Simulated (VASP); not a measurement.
# B2W (P6/mmm) in VASP: further runs

The runs below take B2W through single point, relaxation of shape and atoms at fixed volume, with PBEsol.

Program: VASP 6.6.1. These are calculated values, not measurements. Logs are shortened: lines on timing, memory, paths and dates and some standing lists are left out, and cuts for length are marked.

## 1. The cell of the first run

Symmetry: P6/mmm, No. 191, hexagonal system. The conventional cell has a = 3.010 Å, b = 3.010 Å, c = 3.317 Å, α = 90.00°, β = 90.00°, γ = 120.00°. Within 2.3 Å of B (site symmetry -6m2) lie 3 B at 1.74 Å. Within 3.2 Å of W (site symmetry 6/mmm) lie 12 B at 2.40 Å and 6 W at 3.01 Å.

## 2. Single point, PBEsol

Input file INCAR:

```
ALGO = Normal ; EDIFF = 1E-6
ENCUT = 520 ; GGA = PS
ISIF = 2 ; ISMEAR = 0
LASPH = True ; LCHARG = True
LELF = True ; LREAL = False
LVHAR = True ; LWAVE = False
NBANDS = 17 ; NELM = 80
PREC = Accurate ; SIGMA = 0.1
```

Input file KPOINTS:

```
k-points
0
Gamma
  18 18 12
```

Input file POSCAR:

```
B2W
1.0
    3.0098598483      0.0000000000      0.0000000000
   -1.5049299242      2.6066150905      0.0000000000
    0.0000000000      0.0000000000      3.3170253441
B W
2 1
Direct
    0.3333333333      0.6666666667      0.5000000000
    0.6666666667      0.3333333333      0.5000000000
    0.0000000000      0.0000000000      0.0000000000
```

Potentials or basis: VASP PAW PBE potentials, release 64 (B, W_sv).

The run is started by

```console
$ cat potpaw_PBE.64/B/POTCAR potpaw_PBE.64/W_sv/POTCAR > POTCAR
$ mpirun -np 1 vasp_std > vasp.out
```

OUTCAR:

```text
EDIFF = 1E-6
   ENCUT = 520
   GGA = PS
   ISIF = 2
   ISMEAR = 0
   LASPH = True
   LREAL = False
   NELM = 80
   PREC = Accurate

 ion  position               nearest neighbor table
   1  0.333  0.667  0.500-   2 1.74   2 1.74   2 1.74   3 2.40   3 2.40   3 2.40   3 2.40   3 2.40
                             3 2.40
   2  0.667  0.333  0.500-   1 1.74   1 1.74   1 1.74   3 2.40   3 2.40   3 2.40   3 2.40   3 2.40
                             3 2.40
   3  0.000  0.000  0.000-   1 2.40   2 2.40   1 2.40   2 2.40   2 2.40   2 2.40   1 2.40   1 2.40
                             2 2.40   2 2.40   1 2.40   1 2.40

  LATTYP: Found a hexagonal cell.
 ALAT       =     3.0098598483
 C/A-ratio  =     1.1020530893

  Lattice vectors:

 A1 = (   3.0098598483,   0.0000000000,   0.0000000000)
 A2 = (  -1.5049299242,   2.6066150905,   0.0000000000)
 A3 = (   0.0000000000,   0.0000000000,   3.3170253441)

Analysis of symmetry for initial positions (statically):
=====================================================================
 Subroutine PRICEL returns:
 Original cell was already a primitive cell.

 Routine SETGRP: Setting up the symmetry group for a
 hexagonal supercell.

 Subroutine GETGRP returns: Found 24 space group operations
 (whereof 24 operations were pure point group operations)
 out of a pool of 24 trial point group operations.

The static configuration has the point symmetry D_6h.

Analysis of symmetry for dynamics (positions and initial velocities):
=====================================================================
 Subroutine PRICEL returns:
 Original cell was already a primitive cell.

 Routine SETGRP: Setting up the symmetry group for a
 hexagonal supercell.

 Subroutine GETGRP returns: Found 24 space group operations
 (whereof 24 operations were pure point group operations)
 out of a pool of 24 trial point group operations.

The dynamic configuration has the point symmetry D_6h.

 Subroutine INISYM returns: Found 24 space group operations
 (whereof 24 operations are pure point group operations),
 and found     1 'primitive' translations

----------------------------------------------------------------------------------------

                                     Primitive cell

  volume of cell :      26.0239

  direct lattice vectors                    reciprocal lattice vectors
     3.009859848  0.000000000  0.000000000     0.332241383  0.191819652  0.000000000
    -1.504929924  2.606615091  0.000000000     0.000000000  0.383639304  0.000000000
     0.000000000  0.000000000  3.317025344     0.000000000  0.000000000  0.301474935

  length of vectors
     3.009859848  3.009859848  3.317025344     0.383639304  0.383639304  0.301474935

  position of ions in fractional coordinates (direct lattice)
     0.333333333  0.666666667  0.500000000
     0.666666667  0.333333333  0.500000000
     0.000000000  0.000000000  0.000000000

  ion indices of the primitive-cell ions
   primitive index   ion index
                 1           1
                 2           2
                 3           3

----------------------------------------------------------------------------------------

 KPOINTS: k-points

Automatic generation of k-mesh.
 Grid dimensions read from file:
 generate k-points for:   18   18   12

 Generating k-lattice:

  Cartesian coordinates                     Fractional coordinates (reciprocal lattice)
     0.018457855  0.010656647  0.000000000     0.055555556 -0.000000000  0.000000000
     0.000000000  0.021313295  0.000000000     0.000000000  0.055555556  0.000000000
     0.000000000  0.000000000  0.025122911     0.000000000  0.000000000  0.083333333

  Length of vectors
     0.021313295  0.021313295  0.025122911

  Shift w.r.t. Gamma in fractional coordinates (k-lattice)
     0.000000000  0.000000000  0.000000000

 Subroutine IBZKPT returns following result:
 ===========================================

 Found    259 irreducible k-points:

 Following reciprocal coordinates:
            Coordinates               Weight
  0.000000  0.000000  0.000000      1.000000
  0.055556  0.000000  0.000000      6.000000
  0.111111  0.000000  0.000000      6.000000
  0.166667 -0.000000  0.000000      6.000000
  0.222222 -0.000000  0.000000      6.000000
  0.277778  0.000000  0.000000      6.000000
[... 16 lines left out ...]
  0.333333  0.111111  0.000000     12.000000
  0.388889  0.111111  0.000000     12.000000
 [... further k-points ...]
   k-points           NKPTS =    259   k-points in BZ     NKDIM =    259   number of bands    NBANDS=     17
   number of dos      NEDOS =    301   number of ions     NIONS =      3
   total plane-waves  NPLWV =  16128
   dimension x,y,z NGX =    24 NGY =   24 NGZ =   28
   dimension x,y,z NGXF=    48 NGYF=   48 NGZF=   56
   ions per type =               2   1
   NGX,Y,Z   is equivalent  to a cutoff of  13.26, 13.26, 14.03 a.u.
   NGXF,Y,Z  is equivalent  to a cutoff of  26.51, 26.51, 28.07 a.u.
 SYSTEM =  unknown system
   PREC   = accura    normal or accurate (medium, high low for compatibility)
   ISTART =      0    job   : 0-new  1-cont  2-samecut
   ICHARG =      2    charge: 1-file 2-atom 10-const
   ISPIN  =      1    spin polarized calculation?
   LNONCOLLINEAR =      F non collinear calculations
   LSORBIT =      F    spin-orbit coupling
   LASPH  =      T    aspherical Exc in radial PAW
   ENCUT  =  520.0 eV  38.22 Ry    6.18 a.u.   5.60  5.60  6.17*2*pi/ulx,y,z
   NELM   =     80;   NELMIN=  2; NELMDL= -5     # of ELM steps
   EDIFF  = 0.1E-05   stopping-criterion for ELM
   LREAL  =      F    real-space projection
   EDIFFG = 0.1E-04   stopping-criterion for IOM
   NSW    =      0    number of steps for IOM
   IBRION =     -1    ionic relax: 0-MD 1-quasi-New 2-CG
   NFREE  =      0    steps in history (QN), initial steepest desc. (CG)
   ISIF   =      2    stress and relaxation
   ISYM   =      2    0-nonsym 1-usesym 2-fastsym
   POTIM  = 0.5000    time-step for ionic-motion
   TEBEG  =    0.0;   TEEND  =   0.0 temperature during run
   PSTRESS=    0.0 pullay stress
   NELECT =      20.0000    total number of electrons
   NUPDOWN=      -1.0000    fix difference up-down
   EMIN   =  10.00;   EMAX   =-10.00  energy-range for DOS
   EFERMI =   0.00;   METHOD = LEGACY
   ISMEAR =     0;   SIGMA  =   0.10  broadening in eV -4-tet -1-fermi 0-gaus
   EFERMI_NEDOS =   21; number of points for ismear=-14 and -15
   IALGO  =     38    algorithm
   IMIX   =      4    mixing-type and parameters
     AMIX     =   0.40;   BMIX     =  1.00
     AMIX_MAG =   1.60;   BMIX_MAG =  1.00
  volume/ion in A,a.u.               =       8.67        58.54
  Fermi-wavevector in a.u.,A,eV,Ry     =   1.499550  2.833738 30.594728  2.248649
  Thomas-Fermi vector in A             =   2.611165
   LORBIT       =      0    0 simple, 1 ext, 2 COOP (PROOUT), +10 PAW based schemes
   GGA     = PS    functional components
   LHFCALC =     F    Hartree Fock is set to
   AEXX    =    0.0000 exact exchange contribution
   IVDW    =     0    specifies the selected vdW correction
   LEPSILON=     F    determine dielectric tensor
   LRPA    =     F    only Hartree local field effects (RPA)
 non-spin polarized calculation
 Gauss-broadening in eV      SIGMA  =   0.10
  energy-cutoff  :      520.00
  volume of cell :       26.02
 maximum number of plane-waves:       733
 NGX is ok and might be reduce to    24
   NGX = 11   NGY = 11   NGZ = 13

 number of electron      19.9999997 magnetization

 Free energy of the ion-electron system (eV)
  ---------------------------------------------------
  ext. energy  EPLUGINS =         0.00000000
  ---------------------------------------------------
  free energy    TOTEN  =       -28.26945233 eV

  energy without entropy =      -28.26257754  energy(sigma->0) =      -28.26601493

 E-fermi :  12.1800     XC(G=0): -13.7153

 val. band max:       12.1741615432   @ k =   0.1111   0.1111   0.2500
 cond. band min:      12.1850316559   @ k =   0.3889   0.0556   0.3333
 fundamental gap:      0.0108701127
 Fermi energy:        12.1800256704

 k-point     1 :       0.0000    0.0000    0.0000
  band No.  band energies     occupation
      1     -62.8281      2.00000
      2     -27.1781      2.00000
      3     -26.8255      2.00000
      4     -26.8255      2.00000
      5      -3.7675      2.00000
      6       6.4262      2.00000
[... 9 lines left out ...]
     16      17.1286      0.00000
     17      19.6550      0.00000

 k-point     2 :       0.0556    0.0000    0.0000
  band No.  band energies     occupation
      1     -62.8269      2.00000
      2     -27.1752      2.00000
      3     -26.8438      2.00000
      4     -26.8297      2.00000
      5      -3.6973      2.00000
      6       6.4896      2.00000
[... 9 lines left out ...]
     16      17.3797      0.00000
     17      19.7597      0.00000

 k-point     3 :       0.1111    0.0000    0.0000
  band No.  band energies     occupation
      1     -62.8237      2.00000
      2     -27.1671      2.00000
      3     -26.8962      2.00000
      4     -26.8419      2.00000
      5      -3.4900      2.00000
      6       6.5417      2.00000
[... 9 lines left out ...]
     16      18.0741      0.00000
     17      19.1704      0.00000

 k-point     4 :       0.1667   -0.0000    0.0000
  band No.  band energies     occupation
      1     -62.8188      2.00000
      2     -27.1545      2.00000
      3     -26.9757      2.00000
      4     -26.8606      2.00000
      5      -3.1545      2.00000
      6       5.8992      2.00000
[... 9 lines left out ...]
     16      19.0978      0.00000
     17      19.1182      0.00000
[... 343 lines left out ...]
      1     -62.7988      2.00000
      2     -27.2635      2.00000
      3     -27.1029      2.00000
      4     -26.9646      2.00000
      5      -1.3405      2.00000
      6       3.5677      2.00000
[... 9 lines left out ...]
     16      21.3275      0.00000
     17      22.4575      0.00000

 k-point    23 :       0.3333    0.1111    0.0000
  band No.  band energies     occupation
      1     -62.7942      2.00000
      2     -27.3283      2.00000
      3     -27.0910      2.00000
      4     -26.9878      2.00000
      5      -0.6517      2.00000
      6       2.7741      2.00000
[... 9 lines left out ...]
     16      20.6094      0.00000
     17      23.5216      0.00000

 k-point    24 :       0.3889    0.1111    0.0000
  band No.  band energies     occupation
      1     -62.7912      2.00000
      2     -27.3703      2.00000
      3     -27.0832      2.00000
      4     -27.0030      2.00000
      5       0.0517      2.00000
      6       2.0027      2.00000
[... 9 lines left out ...]
     16      20.6472      0.00000
     17      24.4713      0.00000

 [... further k-points ...]

------------------------ aborting loop because EDIFF is reached ----------------------------------------

  FORCE on cell =-STRESS in cart. coord.  units (eV):
  Direction    XX          YY          ZZ          XY          YZ          ZX
  --------------------------------------------------------------------------------------
  -------------------------------------------------------------------------------------
  Total        0.1459656      0.1459656      0.1333656     -0.0000000      0.0000000      0.0000000
  in kB        8.9864717      8.9864717      8.2107400     -0.0000000      0.0000000      0.0000000
  external PRESSURE =       8.7278945 kB  Pullay stress =       0.0000000 kB

 VOLUME and BASIS-vectors are now :
 -----------------------------------------------------------------------------
  energy-cutoff  :      520.00
  volume of cell :       26.02
      direct lattice vectors                 reciprocal lattice vectors
     3.009859848  0.000000000  0.000000000     0.332241383  0.191819652  0.000000000
    -1.504929924  2.606615091  0.000000000     0.000000000  0.383639304  0.000000000
     0.000000000  0.000000000  3.317025344     0.000000000  0.000000000  0.301474935

 POSITION                                       TOTAL-FORCE (eV/Angst)
 -----------------------------------------------------------------------------------
     -0.00000      1.73774      1.65851        -0.000000     -0.000000     -0.000000
      1.50493      0.86887      1.65851         0.000000      0.000000      0.000000
      0.00000      0.00000      0.00000         0.000000     -0.000000      0.000000
 -----------------------------------------------------------------------------------
    total drift:                               -0.000000      0.000000     -0.000000

  FREE ENERGIE OF THE ION-ELECTRON SYSTEM (eV)
  ---------------------------------------------------
  free  energy   TOTEN  =       -28.2694523286 eV

  energy  without entropy=      -28.2625775403  energy(sigma->0) =      -28.26601493
```

Run time: 2.3 min. Hardware: 1 thread of Intel Xeon Platinum 8259CL at 2.50GHz (Skylake/Cascade Lake), shared host; peak memory 0.23 GiB.

Results:

- Free energy: -28.2695 eV
- Pressure: 0.9 GPa
- Band gap on the k mesh: zero (band 10 reaches 13.50 eV, above the bottom of band 11 at 9.97 eV)

Stress tensor (GPa, compression positive):
```
0.90 0.00 0.00
0.00 0.90 0.00
0.00 0.00 0.82
```

Caveat: the PAW data sets were made with another functional, which shifts forces and pressure a little; spin-orbit coupling is left out, which moves the levels of the heavy elements.

## 3. Single point, PBEsol (volume scaled by 1.03, then relaxed in part)

Input file INCAR:

```
SYSTEM = B2W
PREC = Accurate
ENCUT = 520
EDIFF = 1E-6
ISMEAR = 0
SIGMA = 0.1
LREAL = .FALSE.
LASPH = .TRUE.
NELM = 60
ALGO = Normal
ISIF = 2
LWAVE = .FALSE.
LCHARG = .FALSE.
GGA = PS
NBANDS = 17
```

Input file KPOINTS:

```
Automatic mesh
0
G
  18 18 12
  0 0 0
```

Input file POSCAR:

```
B2W
1.0
    3.0346659238      0.0000000000      0.0000000000
   -1.5173329619      2.6280977821      0.0000000000
    0.0000000000      0.0000000000      3.3609092460
B W
2 1
Direct
    0.3333333333      0.6666666667      0.5000000000
    0.6666666667      0.3333333333      0.5000000000
    0.0000000000      0.0000000000      0.0000000000
```

Potentials or basis: VASP PAW PBE potentials, release 64 (B, W_sv).

The run is started by

```console
$ cat potpaw_PBE.64/B/POTCAR potpaw_PBE.64/W_sv/POTCAR > POTCAR
$ mpirun -np 1 vasp_std > vasp.out
```

It took 2.2 min on 1 thread of Intel Xeon Platinum 8259CL at 2.50GHz (Skylake/Cascade Lake), shared host; peak memory 0.23 GiB.

It converged, with:

```yaml
Free_energy: -28.2504 eV
Pressure: -8.7 GPa
Band_gap_on_the_k_mesh: zero (band 10 reaches 12.98 eV, above the bottom of band 11 at 9.64 eV)
```

Levels at points of the mesh, in eV from the Fermi level:
```csv
k point,band 7,band 8,band 9,band 10,band 11,band 12,band 13,band 14
"(0.00, 0.00, 0.00)",-4.80,-4.80,-4.29,0.46,0.46,2.38,2.38,4.16
"(0.50, 0.00, 0.00)",-6.28,-5.37,-4.72,-0.57,1.20,2.10,2.74,5.04
"(0.00, 0.00, 0.50)",-2.26,-2.26,-2.13,-2.13,-2.11,-2.11,-0.75,4.54
"(0.50, 0.00, 0.50)",-7.03,-6.76,-4.52,0.86,2.41,3.43,4.34,4.47
```

Caveat: the PAW data sets were made with another functional, which shifts forces and pressure a little; spin-orbit coupling is left out, which moves the levels of the heavy elements.

(Part 1 of 2 ends here.)
